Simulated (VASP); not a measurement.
# BiPO4 (P2_1/c) in VASP: relaxation of cell and atoms with r2SCAN

Aim: the relaxation of cell and atoms of BiPO4 with r2SCAN.

All numbers are computed with VASP 6.6.1; they aren't measurements. Logs are shortened: lines on timing, memory, paths and dates and some standing lists are left out, and cuts for length are marked.

## 1. The cell of the first run

The structure is monoclinic, space group P2_1/c (No. 14). Conventional cell: a = 6.467 Å, b = 6.939 Å, c = 8.148 Å, α = 90.00°, β = 126.49°, γ = 90.00°. Bi (site symmetry 1) has 9 O at 2.37 to 3.02 Å and 1 P at 3.10 Å within 3.1 Å. Within 2.0 Å of P (site symmetry 1) lie 4 O at 1.53 to 1.56 Å. O (site symmetry 1) has 1 P at 1.53 Å within 2.0 Å. Within 2.1 Å of O (site symmetry 1) lie 1 P at 1.54 Å. O (site symmetry 1) has 1 P at 1.56 Å within 2.1 Å. Within 2.0 Å of O (site symmetry 1) lie 1 P at 1.53 Å.

## 2. Relaxation of cell and atoms, r2SCAN

File POSCAR:

```
BiPO4
1.0
    6.4670973000      0.0000000000      0.0000000000
    0.0000000000      6.9389008000      0.0000000000
   -4.8461698000      0.0000000000      6.5507240000
Bi P O
4 4 16
Direct
    0.1967399000      0.3558046900      0.7846165000
    0.1967399000      0.1441953100      0.2846165000
    0.8032601000      0.6441953100      0.2153835000
    0.8032601000      0.8558046900      0.7153835000
    0.6852736300      0.3381830000      0.7984870000
    0.6852736300      0.1618170000      0.2984870000
    0.3147263700      0.6618170000      0.2015130000
    0.3147263700      0.8381830000      0.7015130000
    0.8183539800      0.4943094700      0.7603998300
    0.8183539800      0.0056905300      0.2603998300
    0.1816460200      0.5056905300      0.2396001700
    0.1816460200      0.9943094700      0.7396001700
    0.8600267900      0.1585627300      0.8775533900
    0.8600267900      0.3414372700      0.3775533900
    0.1399732100      0.8414372700      0.1224466100
    0.1399732100      0.6585627300      0.6224466100
    0.6459385400      0.3986373700      0.9626261900
    0.6459385400      0.1013626300      0.4626261900
    0.3540614600      0.6013626300      0.0373738100
    0.3540614600      0.8986373700      0.5373738100
    0.4072515300      0.2955896900      0.6152712400
    0.4072515300      0.2044103100      0.1152712400
    0.5927484700      0.7044103100      0.3847287600
    0.5927484700      0.7955896900      0.8847287600
```

File INCAR.step1:

```
PREC     = Accurate       # precision mode
ENCUT    = 600            # plane-wave cutoff, eV
ISMEAR   = -1             # smearing method
SIGMA    = 0.01           # smearing width, eV
LREAL    = Auto         
LASPH    = T              # aspherical terms in the spheres
NELM     = 80             # most SCF steps
GGA      = PE             # functional
ALGO     = Normal         # electronic algorithm
EDIFF    = 1E-4           # SCF threshold, eV
LWAVE    = T              # write WAVECAR
LCHARG   = F              # write CHGCAR
KPAR     = 8
```

File INCAR.step2:

```
PREC     = Accurate       # precision mode
ENCUT    = 600            # plane-wave cutoff, eV
EDIFF    = 1E-6           # SCF threshold, eV
ISMEAR   = -1             # smearing method
SIGMA    = 0.01           # smearing width, eV
LREAL    = Auto         
LASPH    = T              # aspherical terms in the spheres
NELM     = 80             # most SCF steps
ALGO     = Normal         # electronic algorithm
ISIF     = 3              # what is computed and relaxed
LWAVE    = F              # write WAVECAR
LCHARG   = F              # write CHGCAR
METAGGA  = R2SCAN         # meta-GGA
LMIXTAU  = T            
IBRION   = 2              # ionic algorithm
NSW      = 80             # ionic steps
EDIFFG   = -0.01          # ionic threshold
ISTART   = 1            
KPAR     = 8
```

File KPOINTS:

```
regular mesh
0
Gamma
  5 4 4
```

Potentials or basis: VASP PAW PBE potentials, release 64 (Bi_d, P, O).

On the command line:

```sh
cat potpaw_PBE.64/Bi_d/POTCAR potpaw_PBE.64/P/POTCAR potpaw_PBE.64/O/POTCAR > POTCAR
cp INCAR.step1 INCAR
mpirun -np 8 vasp_std > vasp.out
cp INCAR.step2 INCAR
mpirun -np 8 vasp_std > vasp.out
```

OUTCAR:

```text
PREC = Accurate
   ENCUT = 600
   EDIFF = 1E-6
   ISMEAR = -1
   LREAL = Auto
   LASPH = T
   NELM = 80
   ISIF = 3
   METAGGA = R2SCAN
   IBRION = 2
   NSW = 80
   EDIFFG = -0.01
   ISTART = 1

 ion  position               nearest neighbor table
   1  0.197  0.356  0.785-  17 2.37  19 2.38  16 2.39  22 2.42  21 2.48   9 2.53  12 2.53  14 2.68
                             5 3.10   5 3.38   3 3.92
   2  0.197  0.144  0.285-  18 2.37  20 2.38  15 2.39  21 2.42  22 2.48  10 2.53  11 2.53  13 2.68
                             6 3.10   6 3.38   4 3.92
   3  0.803  0.644  0.215-  19 2.37  17 2.38  14 2.39  24 2.42  23 2.48  11 2.53  10 2.53  16 2.68
                             7 3.10   7 3.38   1 3.92
   4  0.803  0.856  0.715-  20 2.37  18 2.38  13 2.39  23 2.42  24 2.48  12 2.53   9 2.53  15 2.68
                             8 3.10   8 3.38   2 3.92
   5  0.685  0.338  0.798-   9 1.53  21 1.53  13 1.54  17 1.56   1 3.10   1 3.38
   6  0.685  0.162  0.298-  10 1.53  22 1.53  14 1.54  18 1.56   2 3.10   2 3.38
   7  0.315  0.662  0.202-  11 1.53  23 1.53  15 1.54  19 1.56   3 3.10   3 3.38
   8  0.315  0.838  0.702-  12 1.53  24 1.53  16 1.54  20 1.56   4 3.10   4 3.38
   9  0.818  0.494  0.760-   5 1.53   1 2.53   4 2.53
  10  0.818  0.006  0.260-   6 1.53   2 2.53   3 2.53
  11  0.182  0.506  0.240-   7 1.53   3 2.53   2 2.53
  12  0.182  0.994  0.740-   8 1.53   4 2.53   1 2.53
  13  0.860  0.159  0.878-   5 1.54   4 2.39   2 2.68
  14  0.860  0.341  0.378-   6 1.54   3 2.39   1 2.68
[... 8 lines left out ...]
  23  0.593  0.704  0.385-   7 1.53   4 2.42   3 2.48
  24  0.593  0.796  0.885-   8 1.53   3 2.42   4 2.48

  LATTYP: Found a simple monoclinic cell.
 ALAT       =     6.4670973000
 B/A-ratio  =     1.0729544459
 C/A-ratio  =     1.0434802019
 COS(beta)  =    -0.2401983289

  Lattice vectors:

 A1 = (   6.4670973000,   0.0000000000,   0.0000000000)
 A2 = (   0.0000000000,  -6.9389008000,   0.0000000000)
 A3 = (  -1.6209275000,   0.0000000000,  -6.5507240000)

Analysis of symmetry for initial positions (statically):
=====================================================================
 Subroutine PRICEL returns:
 Original cell was already a primitive cell.

 Routine SETGRP: Setting up the symmetry group for a
 simple monoclinic supercell.

 Subroutine GETGRP returns: Found  4 space group operations
 (whereof  2 operations were pure point group operations)
 out of a pool of  4 trial point group operations.

The static configuration has the point symmetry S_2 .
 The point group associated with its full space group is C_2h.

Analysis of symmetry for dynamics (positions and initial velocities):
=====================================================================
 Subroutine PRICEL returns:
 Original cell was already a primitive cell.

 Routine SETGRP: Setting up the symmetry group for a
 simple monoclinic supercell.

 Subroutine GETGRP returns: Found  4 space group operations
 (whereof  2 operations were pure point group operations)
 out of a pool of  4 trial point group operations.

The dynamic configuration has the point symmetry S_2 .
 The point group associated with its full space group is C_2h.

 Subroutine INISYM returns: Found  4 space group operations
 (whereof  2 operations are pure point group operations),
 and found     1 'primitive' translations

----------------------------------------------------------------------------------------

                                     Primitive cell

  volume of cell :     293.9608

  direct lattice vectors                    reciprocal lattice vectors
     6.467097300  0.000000000  0.000000000     0.154628878  0.000000000  0.114393127
     0.000000000  6.938900800  0.000000000     0.000000000  0.144115045  0.000000000
    -4.846169800  0.000000000  6.550724000     0.000000000  0.000000000  0.152654882

  length of vectors
     6.467097300  6.938900800  8.148456704     0.192343124  0.144115045  0.152654882

  position of ions in fractional coordinates (direct lattice)
     0.196739900  0.355804690  0.784616500
     0.196739900  0.144195310  0.284616500
     0.803260100  0.644195310  0.215383500
     0.803260100  0.855804690  0.715383500
     0.685273630  0.338183000  0.798487000
     0.685273630  0.161817000  0.298487000
[... 16 lines left out ...]
     0.592748470  0.704410310  0.384728760
[... 50 lines left out ...]
 Subroutine IBZKPT returns following result:
 ===========================================

 Found     33 irreducible k-points:

 Following reciprocal coordinates:
            Coordinates               Weight
  0.000000  0.000000  0.000000      1.000000
  0.200000  0.000000  0.000000      2.000000
  0.400000  0.000000  0.000000      2.000000
  0.000000  0.250000  0.000000      2.000000
  0.200000  0.250000  0.000000      4.000000
  0.400000  0.250000  0.000000      4.000000
[... 16 lines left out ...]
 -0.400000  0.500000  0.250000      2.000000
 -0.200000  0.500000  0.250000      2.000000
 [... further k-points ...]
   k-points           NKPTS =     33   k-points in BZ     NKDIM =     33   number of bands    NBANDS=    105
   number of dos      NEDOS =    301   number of ions     NIONS =     24
   total plane-waves  NPLWV = 211680
   dimension x,y,z NGX =    54 NGY =   56 NGZ =   70
   dimension x,y,z NGXF=   108 NGYF=  112 NGZF=  140
   ions per type =               4   4  16
   NGX,Y,Z   is equivalent  to a cutoff of  13.88, 13.42, 14.28 a.u.
   NGXF,Y,Z  is equivalent  to a cutoff of  27.76, 26.83, 28.56 a.u.
 SYSTEM =  unknown system
   PREC   = accura    normal or accurate (medium, high low for compatibility)
   ISTART =      1    job   : 0-new  1-cont  2-samecut
   ICHARG =      0    charge: 1-file 2-atom 10-const
   ISPIN  =      1    spin polarized calculation?
   LNONCOLLINEAR =      F non collinear calculations
   LSORBIT =      F    spin-orbit coupling
   LASPH  =      T    aspherical Exc in radial PAW
   ENCUT  =  600.0 eV  44.10 Ry    6.64 a.u.  12.92 13.86 16.27*2*pi/ulx,y,z
   NELM   =     80;   NELMIN=  2; NELMDL=  0     # of ELM steps
   EDIFF  = 0.1E-05   stopping-criterion for ELM
   LREAL  =      T    real-space projection
   EDIFFG = -.1E-01   stopping-criterion for IOM
   NSW    =     80    number of steps for IOM
   IBRION =      2    ionic relax: 0-MD 1-quasi-New 2-CG
   NFREE  =      1    steps in history (QN), initial steepest desc. (CG)
   ISIF   =      3    stress and relaxation
   ISYM   =      2    0-nonsym 1-usesym 2-fastsym
   POTIM  = 0.5000    time-step for ionic-motion
   TEBEG  =    0.0;   TEEND  =   0.0 temperature during run
   PSTRESS=    0.0 pullay stress
   NELECT =     176.0000    total number of electrons
   NUPDOWN=      -1.0000    fix difference up-down
   EMIN   =  10.00;   EMAX   =-10.00  energy-range for DOS
   EFERMI =   0.00;   METHOD = LEGACY
   ISMEAR =    -1;   SIGMA  =   0.01  broadening in eV -4-tet -1-fermi 0-gaus
   EFERMI_NEDOS =   21; number of points for ismear=-14 and -15
   IALGO  =     38    algorithm
   IMIX   =      4    mixing-type and parameters
     AMIX     =   0.40;   BMIX     =  1.00
     AMIX_MAG =   1.60;   BMIX_MAG =  1.00
  volume/ion in A,a.u.               =      12.25        82.66
  Fermi-wavevector in a.u.,A,eV,Ry     =   1.379799  2.607443 25.903400  1.903846
  Thomas-Fermi vector in A             =   2.504735
   LORBIT       =      0    0 simple, 1 ext, 2 COOP (PROOUT), +10 PAW based schemes
   METAGGA = R2SCAN    functional components
   LHFCALC =     F    Hartree Fock is set to
   AEXX    =    0.0000 exact exchange contribution
   IVDW    =     0    specifies the selected vdW correction
   LEPSILON=     F    determine dielectric tensor
   LRPA    =     F    only Hartree local field effects (RPA)
 conjugate gradient relaxation of ions
 non-spin polarized calculation
  energy-cutoff  :      600.00
  volume of cell :      293.96
 maximum number of plane-waves:      9852
 NGX is ok and might be reduce to    54
   NGX = 25   NGY = 27   NGZ = 33

--------------------------------------- Ionic step        1  -------------------------------------------

 number of electron     175.9999995 magnetization

 Free energy of the ion-electron system (eV)
  ---------------------------------------------------
  ext. energy  EPLUGINS =         0.00000000
  ---------------------------------------------------
  free energy    TOTEN  =      -416.27201100 eV

  energy without entropy =     -416.27201100  energy(sigma->0) =     -416.27201100

------------------------ aborting loop because EDIFF is reached ----------------------------------------

  FORCE on cell =-STRESS in cart. coord.  units (eV):
  Direction    XX          YY          ZZ          XY          YZ          ZX
  --------------------------------------------------------------------------------------
  -------------------------------------------------------------------------------------
  Total        1.7373517      1.5300193      1.3471735      0.0000000      0.0000000     -0.0483845
  in kB        9.4691054      8.3390797      7.3425134      0.0000000      0.0000000     -0.2637108
  external PRESSURE =       8.3835662 kB  Pullay stress =       0.0000000 kB
[... 155 lines left out ...]
  FREE ENERGIE OF THE ION-ELECTRON SYSTEM (eV)
  ---------------------------------------------------
  free  energy   TOTEN  =      -416.2769419559 eV

  energy  without entropy=     -416.2769419559  energy(sigma->0) =     -416.27694196

[... ionic steps 4 to 9 ...]

--------------------------------------- Ionic step       10  -------------------------------------------

 number of electron     175.9999994 magnetization

------------------------ aborting loop because EDIFF is reached ----------------------------------------
[... 111 lines left out ...]
--------------------------------------- Ionic step       12  -------------------------------------------

 number of electron     175.9999995 magnetization

 Free energy of the ion-electron system (eV)
  ---------------------------------------------------
  ext. energy  EPLUGINS =         0.00000000
  ---------------------------------------------------
  free energy    TOTEN  =      -416.27833098 eV

  energy without entropy =     -416.27833098  energy(sigma->0) =     -416.27833098

 E-fermi :   4.5118     XC(G=0): -11.3293

 val. band max:        4.2751841662   @ k =   0.4000   0.0000   0.0000
 cond. band min:       8.8375171447   @ k =   0.4000   0.2500   0.0000
 fundamental gap:      4.5623329785
 Fermi energy:         4.5117857438

 k-point     1 :       0.0000    0.0000    0.0000
  band No.  band energies     occupation
      1     -18.3406      2.00000
      2     -18.3278      2.00000
      3     -18.3009      2.00000
      4     -18.1698      2.00000
      5     -18.1264      2.00000
      6     -18.1198      2.00000
[... 2461 lines left out ...]
     99      11.1156      0.00000
    100      11.1156      0.00000

 [... further k-points ...]

 [bands above 100 left out]

------------------------ aborting loop because EDIFF is reached ----------------------------------------

  FORCE on cell =-STRESS in cart. coord.  units (eV):
  Direction    XX          YY          ZZ          XY          YZ          ZX
  --------------------------------------------------------------------------------------
  -------------------------------------------------------------------------------------
  Total       -0.0219134      0.0020400      0.0395959      0.0000000      0.0000000     -0.0050222
  in kB       -0.1186812      0.0110487      0.2144487      0.0000000      0.0000000     -0.0271998
  external PRESSURE =       0.0356054 kB  Pullay stress =       0.0000000 kB
[... 39 lines left out ...]
  FREE ENERGIE OF THE ION-ELECTRON SYSTEM (eV)
  ---------------------------------------------------
  free  energy   TOTEN  =      -416.2783309820 eV

  energy  without entropy=     -416.2783309820  energy(sigma->0) =     -416.27833098

 reached required accuracy - stopping structural energy minimisation
```

It took 3.3 h on 8 MPI ranks of Intel Xeon 6975P-C (Granite Rapids), shared host; peak memory 1.1 GiB.

What came out:

```yaml
Free_energy: -416.2783 eV
Relaxed_volume: 12.33 Å³/atom
Relaxed_cell: a = 6.485 Å, b = 6.954 Å, c = 8.167 Å, α = 90.00°, β = 126.57°, γ = 90.00°
Space_group_after_relaxing_to_0.1_Å: P2_1/c (No. 14)
Energy_gained_by_relaxing: 0.3 meV/atom
Ionic_steps: 12
Pressure_after_relaxing: 0.0 GPa
Largest_force_after_relaxing: 0.008 eV/Å
Band_gap_on_the_k_mesh: 4.56 eV (least direct gap 4.62 eV)
```

Forces in eV/Å, atoms in the order of the input:
```
Bi  -0.003  0.000  0.003
Bi  -0.003  0.000  0.003
Bi   0.003  0.000 -0.003
Bi   0.003  0.000 -0.003
P   -0.007 -0.003 -0.003
P   -0.007  0.003 -0.003
P    0.007  0.003  0.003
P    0.007 -0.003  0.003
O    0.002 -0.001 -0.002
O    0.002  0.001 -0.002
O   -0.002  0.001  0.002
O   -0.002 -0.001  0.002
O   -0.004 -0.004  0.001
O   -0.004  0.004  0.001
O    0.004  0.004 -0.001
O    0.004 -0.004 -0.001
O   -0.001 -0.004 -0.001
O   -0.001  0.004 -0.001
O    0.001  0.004  0.001
O    0.001 -0.004  0.001
O   -0.005 -0.001 -0.002
O   -0.005  0.001 -0.002
O    0.005  0.001  0.002
O    0.005 -0.001  0.002
```

Step by step:
```csv
step,energy change (eV),largest force (eV/Å),pressure (GPa),volume (Å³)
1,0.0000,0.0603,0.84,293.96
2,-0.0028,0.1345,-0.74,296.70
3,-0.0049,0.0911,-0.12,295.59
4,-0.0038,0.1875,0.16,296.07
5,-0.0060,0.0244,-0.01,295.79
6,-0.0061,0.0542,0.04,295.81
7,-0.0061,0.0244,0.02,295.80
8,-0.0062,0.0117,-0.01,295.86
9,-0.0062,0.0136,-0.02,295.87
10,-0.0063,0.0130,0.00,295.85
11,-0.0063,0.0162,0.00,295.84
12,-0.0063,0.0083,0.00,295.83
```

Final structure:
```
Bi P O
1.0
     6.48533    0.00000   -0.00316
     0.00000    6.95448    0.00000
    -4.86304    0.00000    6.56142
Bi P O
4 4 16
Direct
  0.19666 0.35568 0.78489
  0.19666 0.14432 0.28489
  0.80334 0.64432 0.21511
  0.80334 0.85568 0.71511
  0.68519 0.33808 0.79853
  0.68519 0.16192 0.29853
  0.31481 0.66192 0.20147
  0.31481 0.83808 0.70147
  0.81771 0.49391 0.76046
  0.81771 0.00609 0.26046
  0.18229 0.50609 0.23954
  0.18229 0.99391 0.73954
  0.85935 0.15866 0.87720
  0.85935 0.34134 0.37720
  0.14065 0.84134 0.12280
  0.14065 0.65866 0.62280
  0.64642 0.39855 0.96255
  0.64642 0.10145 0.46255
  0.35358 0.60145 0.03745
  0.35358 0.89855 0.53745
  0.40749 0.29558 0.61541
  0.40749 0.20442 0.11541
  0.59251 0.70442 0.38459
  0.59251 0.79558 0.88459
```

Levels at points of the mesh, in eV from the valence-band top:
| k point | band 86 | band 87 | band 88 | band 89 | band 90 | band 91 |
| --- | --- | --- | --- | --- | --- | --- |
| (0.00, 0.00, 0.00) | -0.35 | -0.31 | -0.18 | 5.27 | 5.33 | 5.81 |
| (0.00, 0.50, 0.00) | -0.41 | -0.28 | -0.28 | 5.31 | 5.31 | 5.63 |
| (0.00, 0.00, 0.50) | -0.41 | -0.34 | -0.34 | 5.53 | 5.53 | 5.65 |
| (0.00, 0.50, 0.50) | -0.36 | -0.33 | -0.33 | 5.43 | 5.43 | 5.63 |

Caveat: the PAW data sets were made with another functional, which shifts forces and pressure a little; spin-orbit coupling is left out, which moves the levels of the heavy elements.
